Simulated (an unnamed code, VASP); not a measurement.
## Ge (Germanium) in two plane-wave programs

Wanted: the spread between two codes on one cell, functional and k mesh.

Method: plane waves, with VASP 6.6.1 beside it; single point at r2SCAN, in the unnamed code.

### Step 1. The starting structure

The cell holds 54 atoms: 54 Ge. Cell: a = 12.002 Å, b = 12.002 Å, c = 12.002 Å, α = 60.0°, β = 60.0°, γ = 60.0°. It derives from Ge (Germanium), repeated 3×3×3. Nearest the centre at fractional (0.250, 0.250, 0.250): Ge1 at 0.00 Å, Ge28 at 2.45 Å, Ge29 at 2.45 Å, Ge31 at 2.45 Å, Ge37 at 2.45 Å, Ge7 at 4.00 Å, Ge3 at 4.00 Å, Ge2 at 4.00 Å.

### Step 2. VASP: single point, r2SCAN

A single point gives forces, pressure and levels at one fixed geometry, so differences don't come from the geometry; what else differs is listed under the comparison.

Lines of VASP's logs that name or quote its potential files are left out.

INCAR reads:

```
SYSTEM = Ge
PREC = Accurate
ENCUT = 400
EDIFF = 1E-05
NELM = 100
ISMEAR = 0
SIGMA = 0.05
LREAL = Auto
ALGO = Normal
METAGGA = R2SCAN
LASPH = .TRUE.
NBANDS = 440
LWAVE = .FALSE.
LCHARG = .FALSE.
NCORE = 8
ICORELEVEL = 1
```

POSCAR reads:

```
Ge
1.0
    0.0000000000      8.4867300000      8.4867300000
    8.4867300000      0.0000000000      8.4867300000
    8.4867300000      8.4867300000      0.0000000000
Ge Ge
1 53
Direct
    0.2500000000      0.2500000000      0.2500000000
    0.2500000000      0.2500000000      0.5833333333
    0.2500000000      0.2500000000      0.9166666667
    0.2500000000      0.5833333333      0.2500000000
    0.2500000000      0.5833333333      0.5833333333
    0.2500000000      0.5833333333      0.9166666667
    0.2500000000      0.9166666667      0.2500000000
    0.2500000000      0.9166666667      0.5833333333
    0.2500000000      0.9166666667      0.9166666667
    0.5833333333      0.2500000000      0.2500000000
    0.5833333333      0.2500000000      0.5833333333
    0.5833333333      0.2500000000      0.9166666667
    0.5833333333      0.5833333333      0.2500000000
    0.5833333333      0.5833333333      0.5833333333
    0.5833333333      0.5833333333      0.9166666667
    0.5833333333      0.9166666667      0.2500000000
    0.5833333333      0.9166666667      0.5833333333
    0.5833333333      0.9166666667      0.9166666667
    0.9166666667      0.2500000000      0.2500000000
    0.9166666667      0.2500000000      0.5833333333
    0.9166666667      0.2500000000      0.9166666667
    0.9166666667      0.5833333333      0.2500000000
    0.9166666667      0.5833333333      0.5833333333
    0.9166666667      0.5833333333      0.9166666667
    0.9166666667      0.9166666667      0.2500000000
    0.9166666667      0.9166666667      0.5833333333
    0.9166666667      0.9166666667      0.9166666667
    0.1666666667      0.1666666667      0.1666666667
    0.1666666667      0.1666666667      0.5000000000
    0.1666666667      0.1666666667      0.8333333333
    0.1666666667      0.5000000000      0.1666666667
    0.1666666667      0.5000000000      0.5000000000
    0.1666666667      0.5000000000      0.8333333333
    0.1666666667      0.8333333333      0.1666666667
    0.1666666667      0.8333333333      0.5000000000
    0.1666666667      0.8333333333      0.8333333333
    0.5000000000      0.1666666667      0.1666666667
    0.5000000000      0.1666666667      0.5000000000
    0.5000000000      0.1666666667      0.8333333333
    0.5000000000      0.5000000000      0.1666666667
    0.5000000000      0.5000000000      0.5000000000
    0.5000000000      0.5000000000      0.8333333333
    0.5000000000      0.8333333333      0.1666666667
    0.5000000000      0.8333333333      0.5000000000
    0.5000000000      0.8333333333      0.8333333333
    0.8333333333      0.1666666667      0.1666666667
    0.8333333333      0.1666666667      0.5000000000
    0.8333333333      0.1666666667      0.8333333333
    0.8333333333      0.5000000000      0.1666666667
    0.8333333333      0.5000000000      0.5000000000
    0.8333333333      0.5000000000      0.8333333333
    0.8333333333      0.8333333333      0.1666666667
    0.8333333333      0.8333333333      0.5000000000
    0.8333333333      0.8333333333      0.8333333333
```

KPOINTS reads:

```
Automatic mesh
0
Gamma
2 2 2
0 0 0
```

The projector-augmented-wave data sets are Ge_d and Ge_d (PBE family, release 64).

Run with:

```console
$ mpirun -np 8 vasp_std
```

Numbers of over 12 decimals in the logs are rounded to 6 here.

The log of the run:

```text
[banner, memory and clock lines left out]
running    8 mpi-ranks, on    1 nodes
[...]
|                                                                             |
|           W    W    AA    RRRRR   N    N  II  N    N   GGGG   !!!           |
|           W    W   A  A   R    R  NN   N  II  NN   N  G    G  !!!           |
|           W    W  A    A  R    R  N N  N  II  N N  N  G       !!!           |
|           W WW W  AAAAAA  RRRRR   N  N N  II  N  N N  G  GGG   !            |
|           WW  WW  A    A  R   R   N   NN  II  N   NN  G    G                |
|           W    W  A    A  R    R  N    N  II  N    N   GGGG   !!!           |
|                                                                             |
|     For optimal performance we recommend to set                             |
|       NCORE = 2 up to number-of-cores-per-socket                            |
|     NCORE specifies how many cores store one orbital (NPAR=cpu/NCORE).      |
|     This setting can greatly improve the performance of VASP for DFT.       |
[...]
|               ----> ADVICE to this user running VASP <----                  |
|                                                                             |
|     You enforced a specific xc type in the INCAR file but a different       |
|     [... a line on the potential file left out ...]
|     I HOPE YOU KNOW WHAT YOU ARE DOING!                                     |
|                                                                             |

 LDA part: xc-table for (None), standard interpolation
 POSCAR, INCAR and KPOINTS ok, starting setup
[...]
entering main loop
       N       E                     dE             d eps       ncg     rms          rms(c)
DAV:   1     0.121555278072E+05    0.12156E+05   -0.25744E+05  2696   0.433E+03
DAV:   2     0.209843583002E+04   -0.10057E+05   -0.97802E+04  2640   0.100E+03
DAV:   3    -0.379010739031E+03   -0.24774E+04   -0.23503E+04  2672   0.285E+02
DAV:   4    -0.790275480522E+03   -0.41126E+03   -0.38756E+03  2944   0.115E+02
[...]
DAV:  14    -0.747905149640E+03   -0.32417E-04   -0.18431E-04  3128   0.123E-01    0.114E-02
DAV:  15    -0.747905169589E+03   -0.19949E-04   -0.27962E-05  1832   0.396E-02    0.376E-03
DAV:  16    -0.747905176783E+03   -0.71938E-05   -0.41311E-05  2320   0.236E-02
   1 F= -.74790518E+03 E0= -.74790518E+03  d E =-.897927E-09
```

From OUTCAR (step 2):

```text
  Total        2.0692415      2.0692415      2.0692415      0.0000000      0.0000000      0.0000000
  in kB        2.7118809      2.7118809      2.7118809      0.0000000      0.0000000      0.0000000
  external PRESSURE =       2.7118809 kB  Pullay stress =       0.0000000 kB

 POSITION                                       TOTAL-FORCE (eV/Angst)
 -----------------------------------------------------------------------------------
      4.24336      4.24336      4.24336        -0.000000      0.000000      0.000000
      7.07227      7.07227      4.24336         0.001050      0.001050     -0.000917
      9.90119      9.90119      4.24336        -0.001050     -0.001050     -0.000917
      7.07227      4.24336      7.07227         0.001050     -0.000917      0.001050
      9.90118      7.07227      7.07227         0.000904     -0.000904     -0.000904
     12.73009      9.90119      7.07227         0.000917     -0.001050      0.001050
      9.90119      4.24336      9.90119        -0.001050     -0.000917     -0.001050
     12.73009      7.07227      9.90119         0.000917      0.001050     -0.001050
     15.55901      9.90119      9.90119         0.001520     -0.001520     -0.001520
      4.24336      7.07227      7.07227        -0.000917      0.001050      0.001050
      7.07227      9.90118      7.07227        -0.000904      0.000904     -0.000904
      9.90119     12.73009      7.07227        -0.001050      0.000917      0.001050
      7.07227      7.07227      9.90118        -0.000904     -0.000904      0.000904
      9.90118      9.90118      9.90118         0.000904      0.000904      0.000904
[...]
-----------------------------------------------------------------------------------
    total drift:                                0.000000      0.000000      0.000000

  FREE ENERGIE OF THE ION-ELECTRON SYSTEM (eV)
  ---------------------------------------------------
  free  energy   TOTEN  =      -747.9051767825 eV

  energy  without entropy=     -747.9051767816  energy(sigma->0) =     -747.90517678

[... 3 further parts left out ...]
[key lines of the parts left out:]
E-fermi :   5.0129
```

The run ends at a pressure of 0.27 GPa, with forces up to 0.0026 eV/Å.

### Step 3. The unnamed code: single point, r2SCAN

The unnamed code runs on its default PAW (the set named soft_2) files.

The same cell, functional, mesh and smearing now go to the unnamed code, which takes its cutoff from its data sets.

input.yaml reads:

```yaml
crystal:
  lattice:
    - [0.0, 8.48673, 8.48673]
    - [8.48673, 0.0, 8.48673]
    - [8.48673, 8.48673, 0.0]
  atoms:
    - { symbol: Ge, position: [0.25, 0.25, 0.25] }
    - { symbol: Ge, position: [0.25, 0.25, 0.5833333333] }
    - { symbol: Ge, position: [0.25, 0.25, 0.9166666667] }
    - { symbol: Ge, position: [0.25, 0.5833333333, 0.25] }
    - { symbol: Ge, position: [0.25, 0.5833333333, 0.5833333333] }
    - { symbol: Ge, position: [0.25, 0.5833333333, 0.9166666667] }
    - { symbol: Ge, position: [0.25, 0.9166666667, 0.25] }
    - { symbol: Ge, position: [0.25, 0.9166666667, 0.5833333333] }
    - { symbol: Ge, position: [0.25, 0.9166666667, 0.9166666667] }
    - { symbol: Ge, position: [0.5833333333, 0.25, 0.25] }
    - { symbol: Ge, position: [0.5833333333, 0.25, 0.5833333333] }
    - { symbol: Ge, position: [0.5833333333, 0.25, 0.9166666667] }
    - { symbol: Ge, position: [0.5833333333, 0.5833333333, 0.25] }
    - { symbol: Ge, position: [0.5833333333, 0.5833333333, 0.5833333333] }
    - { symbol: Ge, position: [0.5833333333, 0.5833333333, 0.9166666667] }
    - { symbol: Ge, position: [0.5833333333, 0.9166666667, 0.25] }
    - { symbol: Ge, position: [0.5833333333, 0.9166666667, 0.5833333333] }
    - { symbol: Ge, position: [0.5833333333, 0.9166666667, 0.9166666667] }
    - { symbol: Ge, position: [0.9166666667, 0.25, 0.25] }
    - { symbol: Ge, position: [0.9166666667, 0.25, 0.5833333333] }
    - { symbol: Ge, position: [0.9166666667, 0.25, 0.9166666667] }
    - { symbol: Ge, position: [0.9166666667, 0.5833333333, 0.25] }
    - { symbol: Ge, position: [0.9166666667, 0.5833333333, 0.5833333333] }
    - { symbol: Ge, position: [0.9166666667, 0.5833333333, 0.9166666667] }
    - { symbol: Ge, position: [0.9166666667, 0.9166666667, 0.25] }
    - { symbol: Ge, position: [0.9166666667, 0.9166666667, 0.5833333333] }
    - { symbol: Ge, position: [0.9166666667, 0.9166666667, 0.9166666667] }
    - { symbol: Ge, position: [0.1666666667, 0.1666666667, 0.1666666667] }
    - { symbol: Ge, position: [0.1666666667, 0.1666666667, 0.5] }
    - { symbol: Ge, position: [0.1666666667, 0.1666666667, 0.8333333333] }
    - { symbol: Ge, position: [0.1666666667, 0.5, 0.1666666667] }
    - { symbol: Ge, position: [0.1666666667, 0.5, 0.5] }
    - { symbol: Ge, position: [0.1666666667, 0.5, 0.8333333333] }
    - { symbol: Ge, position: [0.1666666667, 0.8333333333, 0.1666666667] }
    - { symbol: Ge, position: [0.1666666667, 0.8333333333, 0.5] }
    - { symbol: Ge, position: [0.1666666667, 0.8333333333, 0.8333333333] }
    - { symbol: Ge, position: [0.5, 0.1666666667, 0.1666666667] }
    - { symbol: Ge, position: [0.5, 0.1666666667, 0.5] }
    - { symbol: Ge, position: [0.5, 0.1666666667, 0.8333333333] }
    - { symbol: Ge, position: [0.5, 0.5, 0.1666666667] }
    - { symbol: Ge, position: [0.5, 0.5, 0.5] }
    - { symbol: Ge, position: [0.5, 0.5, 0.8333333333] }
    - { symbol: Ge, position: [0.5, 0.8333333333, 0.1666666667] }
    - { symbol: Ge, position: [0.5, 0.8333333333, 0.5] }
    - { symbol: Ge, position: [0.5, 0.8333333333, 0.8333333333] }
    - { symbol: Ge, position: [0.8333333333, 0.1666666667, 0.1666666667] }
    - { symbol: Ge, position: [0.8333333333, 0.1666666667, 0.5] }
    - { symbol: Ge, position: [0.8333333333, 0.1666666667, 0.8333333333] }
    - { symbol: Ge, position: [0.8333333333, 0.5, 0.1666666667] }
    - { symbol: Ge, position: [0.8333333333, 0.5, 0.5] }
    - { symbol: Ge, position: [0.8333333333, 0.5, 0.8333333333] }
    - { symbol: Ge, position: [0.8333333333, 0.8333333333, 0.1666666667] }
    - { symbol: Ge, position: [0.8333333333, 0.8333333333, 0.5] }
    - { symbol: Ge, position: [0.8333333333, 0.8333333333, 0.8333333333] }
hamiltonian:
  xc: r2scan
  pseudopotentials: { kind: paw }
kpoints:
  mp_grid: { grid: [2, 2, 2] }
scf:
  occupations: { method: gaussian, width: 0.05 }
  n_extra_bands: 17
output:
  forces: true
  stress: true
  eigenvalues: true
  write_density: true
  write_potential: true
  elf: true
  volumetric_format: npy
```

Run with:

```console
$ dft run input.yaml --threads 8 --pin off --max-ram 18432MiB --backend cpu --events-out ev --progress --plain --runs-dir out
```

The log of the run:

```text
scf.n_extra_bands = 17 over 378 filled bands (N_el = 756.0): the run solves 395 bands
Engine: dft, aarch64-unknown-linux-gnu
Pseudopotentials: kind: paw
Pseudopotential: Ge, paw, valence charge 14, recommended cutoff 500 eV (meta_gga), Ge.paw
Functional definition: r2SCAN
  parameter k0 = 0.174
  parameter k1 = 0.065
  parameter a1 = 4.9479
  exchange = r2scan_x(k0 = k0, k1 = k1, a1 = a1)
  correlation = r2scan_c
Crystal: 54 atoms, lattice volume = 1222.506 Å³
Basis set: ecut = 500 eV, 30923 PW (Γ), exchange–correlation on 360×360×360 points (64 copies of the dense FFT grid, shifted against one another)
Bands: 395, of which v1, the nominal top of the filled ones, is band 378 counted from 1 (377 counted from 0)
Symmetry: 1296 space group operations
Space group: Fd-3m (ITA 227), of the structure as read, at distance tolerance 1.1e-4 Å
k-points: 3 of 8
Non-local potential: Ge, projectors of the file, l = 0: 2, l = 1: 2, l = 2: 3, l = 3: 1
PAW form: soft (Blöchl's): semilocal exchange-correlation on the pseudo side does not see the compensation charge
PAW frozen core: Ge, regenerated for the run's functional (the file was generated under x = pbe(κ = 0.804, μ = 0.219515), c = pbe(β = 0.066725))
PAW one-centre angular grid: Ge, 590 points (default); XC on 160 Gauss nodes
Initial density: superposition of atomic densities (neutral atoms: chi_scale 0, normalization atom), corrected by the library's trained network
Initial wavefunctions: pseudopotential atomic-orbital guess
Functional: x = r2scan, c = r2scan; τ floored in thin density (d = 2e-4 eV/Å³)
SCF iter   1: F=—  HF=-232355.624163 eV  |F-HF|=—  |Δ(HF+E_count)|=         —  Δρ=6.84e-3  dr2=1.81e-1  dr2_τ=1.27e-1  ethr=1.77e-3  ⟨swp⟩=5.7  Hψ=4176  notcnv=0
preconditioner: auto → Resta (q_TF=auto, 2.518 Å⁻¹)  ε∞=2.8  [insulator: Δε(μ)=0.391 eV  Ē_g=21.471 eV  σ=0.050 eV  W_gap=1.00  n_scr=330 (ndim 8)  ℏωp=29.2 eV  f_vac=0.075  D(μ)=0.00/eV (n_scr^D=0)  ε∞_Penn≈2.8]
SCF iter   2: F=—  HF=-232355.899433 eV  |F-HF|=—  |Δ(HF+E_count)|=   2.75e-1  Δρ=1.79e-3  dr2=1.26e-2  dr2_τ=6.37e-4  ethr=2.39e-5  ⟨swp⟩=2.0  Hψ=2674  notcnv=0  defer=23
SCF iter   3: F=—  HF=-232355.901541 eV  |F-HF|=—  |Δ(HF+E_count)|=   2.11e-3  Δρ=1.28e-3  dr2=5.83e-3  dr2_τ=7.09e-5  ethr=1.67e-6  ⟨swp⟩=2.0  Hψ=1972  notcnv=0  defer=23
SCF iter   4: F=—  HF=-232355.903067 eV  |F-HF|=—  |Δ(HF+E_count)|=   1.53e-3  Δρ=4.84e-5  dr2=2.10e-5  dr2_τ=7.55e-7  ethr=7.71e-7  ⟨swp⟩=2.7  Hψ=1432  notcnv=0  defer=23
SCF iter   5: F=—  HF=-232355.903338 eV  |F-HF|=—  |Δ(HF+E_count)|=   2.70e-4  Δρ=2.03e-5  dr2=3.44e-6  dr2_τ=4.87e-8  ethr=2.78e-9  ⟨swp⟩=2.0  Hψ=2296  notcnv=0  defer=23
SCF iter   6: F=—  HF=-232355.903338 eV  |F-HF|=—  |Δ(HF+E_count)|=   1.00e-7  Δρ=4.16e-6  dr2=1.54e-7  dr2_τ=1.29e-9  ethr=4.56e-10  ⟨swp⟩=2.0  Hψ=2293  notcnv=0  defer=23
SCF iter   7: F=-232355.903338 eV  HF=-232355.903338 eV  |F-HF|=2.33e-9  |Δ(HF+E_count)|=   2.94e-8  Δρ=4.14e-7  dr2=1.70e-9  dr2_τ=1.58e-11  ethr=1.32e-11  ⟨swp⟩=11.7  Hψ=7911  notcnv=0
SCF 1 converged in 7 iterations: F = -232355.903338 eV  dr2 = 1.70e-9
  greatest PAW one-centre occupation: 0.998 electrons in one spin orbital (limit 2), on the Ge atom at site 26 (counted from 0), in its partial waves of l = 2
SCF converged after 7 iterations
Free energy (F): -232355.903338 eV
Harris-Foulkes:  -232355.903338 eV  (|F-HF|=2.33e-9)
Internal energy: -232355.903338 eV  (E = F + TS)
E sigma→0 (E₀):  -232355.903338 eV
Fermi energy:    8.610593 eV
--- Per-component energies (eV) ---
  E_band       = -8570.882991
  E_kinetic    = 6002.198582
  E_local      = -133503.022470  (includes V_loc(G=0)·N_el)
  E_nonlocal   = 22688.232719
  E_hartree    = 58653.481845
  E_xc         = -3733.965280
  E_vxc        = -3670.064982  (∫ρ·V_xc dr)
  E_paw        = -109851.561342  (= ΣΔE_a)
  E_vpaw       = -17600.880088  (= ΣTr[D̂ρ^β])
  E_aug_tail   = 0.001066  (compensation charges beyond the density's cutoff)
  E_vtau       = 205.682111  (kinetic-family band-sum trace: ∫τ·v_τ [+ j·A + Jᵃ·Aᵃ] dr)
  E_ewald      = -72552.637106
  E_core_change = -58.631351  (= ΣΔE_core)
  E_smearing   = -0.000000  (= −TS)
  E_closure    = -0.000000  (closes the sum)
  Σ components = -232355.903338   (vs F -232355.903338, Δ=0.00e0)
--- Forces (eV/Å), atoms counted from 1 ---
  atom   1  Ge     0.00000000    -0.00000000    -0.00000000
  atom   2  Ge    -0.00000000     0.00000000    -0.00000000
  atom   3  Ge    -0.00000000    -0.00000000    -0.00000000
  atom   4  Ge    -0.00000000    -0.00000000     0.00000000
  atom   5  Ge    -0.00000000    -0.00000000     0.00000000
  atom   6  Ge    -0.00000000    -0.00000000     0.00000000
  atom   7  Ge     0.00000000     0.00000000     0.00000000
  atom   8  Ge    -0.00000000    -0.00000000     0.00000000
  atom   9  Ge     0.00000000    -0.00000000     0.00000000
  atom  10  Ge    -0.00000000    -0.00000000    -0.00000000
  atom  11  Ge    -0.00000000    -0.00000000    -0.00000000
  atom  12  Ge    -0.00000000     0.00000000    -0.00000000
  atom  13  Ge    -0.00000000     0.00000000    -0.00000000
  atom  14  Ge    -0.00000000     0.00000000     0.00000000
  atom  15  Ge    -0.00000000     0.00000000    -0.00000000
  atom  16  Ge    -0.00000000     0.00000000    -0.00000000
  atom  17  Ge    -0.00000000     0.00000000    -0.00000000
  atom  18  Ge    -0.00000000     0.00000000    -0.00000000
  atom  19  Ge    -0.00000000    -0.00000000    -0.00000000
  atom  20  Ge    -0.00000000    -0.00000000     0.00000000
  atom  21  Ge    -0.00000000    -0.00000000    -0.00000000
  atom  22  Ge    -0.00000000     0.00000000     0.00000000
  atom  23  Ge    -0.00000000     0.00000000     0.00000000
  atom  24  Ge    -0.00000000    -0.00000000     0.00000000
[...]
atom  47  Ge    -0.00000000     0.00000000    -0.00000000
  atom  48  Ge    -0.00000000     0.00000000    -0.00000000
  atom  49  Ge     0.00000000     0.00000000     0.00000000
  atom  50  Ge    -0.00000000     0.00000000    -0.00000000
  atom  51  Ge    -0.00000000     0.00000000    -0.00000000
  atom  52  Ge     0.00000000     0.00000000     0.00000000
  atom  53  Ge    -0.00000000     0.00000000     0.00000000
  atom  54  Ge     0.00000000     0.00000000     0.00000000
  max |Σ_I F_I| component: 6.85e-16 eV/Å
--- Stress (GPa, compression-positive) ---
        0.544154       0.000000      -0.000000
       -0.000000       0.544154       0.000000
        0.000000       0.000000       0.544154
  P = ⅓ Tr σ = 0.5442 GPa (5.442 kbar)
--- Band table (eV) ---
  k-point 0: bands = [... 374 lower, 7.1549, 8.3851, 8.3851, 8.3851, 8.8307, 9.0785, 9.0785, 9.0785, ... 13 higher]
  k-point 1: bands = [... 374 lower, 7.8365, 7.8365, 7.8365, 7.8365, 8.8495, 9.6329, 9.6329, 9.6671, ... 13 higher]
  k-point 2: bands = [... 374 lower, 7.6503, 7.6503, 7.6503, 7.6503, 9.3656, 9.3656, 10.1692, 10.1692, ... 13 higher]
```

Run time: 78 s. Hardware: 8 threads of Arm Neoverse N1, shared host; peak memory 11 GiB.

The column dr2 measures how far the density is from self-consistency, as an energy; F and HF (Harris–Foulkes) agree once it is small.

The run ends at a pressure of 0.54 GPa.

### Step 4. Differences

Known differences besides the PAW data sets themselves: VASP keeps PBE cores, the unnamed code makes them for the functional; the cutoff is 500 eV in the unnamed code and 400 eV in VASP (PREC = Accurate, projectors in real space). Total energies have different zeros and are not compared.

Both answers:

| quantity | unnamed code | VASP | difference |
| --- | --- | --- | --- |
| pressure (GPa) | 0.54 | 0.27 | +0.27 |
| gap on the k mesh (eV) | 0.446 | 0.405 | +0.040 |

The unnamed code's pressure holds a Pulay correction of 0.05 GPa; VASP's holds none.

### Step 5. Outcome

```yaml
difference_in_gap_on_the_k_mesh_single_point_r2scan: 0.040 eV
```

In words: The difference in gap on the k mesh is 0.040 eV (single point, r2SCAN), within the 0.08 eV picked in this series as the mark of a large difference. How closely two codes agree says nothing of how well the functional describes the real material.

[Lines on the potential files, build, host, timing and source positions are cut from VASP's logs without a mark.]

[Logs are printed without paths, hosts, clocks, repeated set-up lines and the standing remarks that a program may print on its own settings, such as how far it seeks lower states.]

[Hosts, paths, dates, database ids (printed as entryN), source tags and the programs' standing remarks are cut or masked in the printed files.]
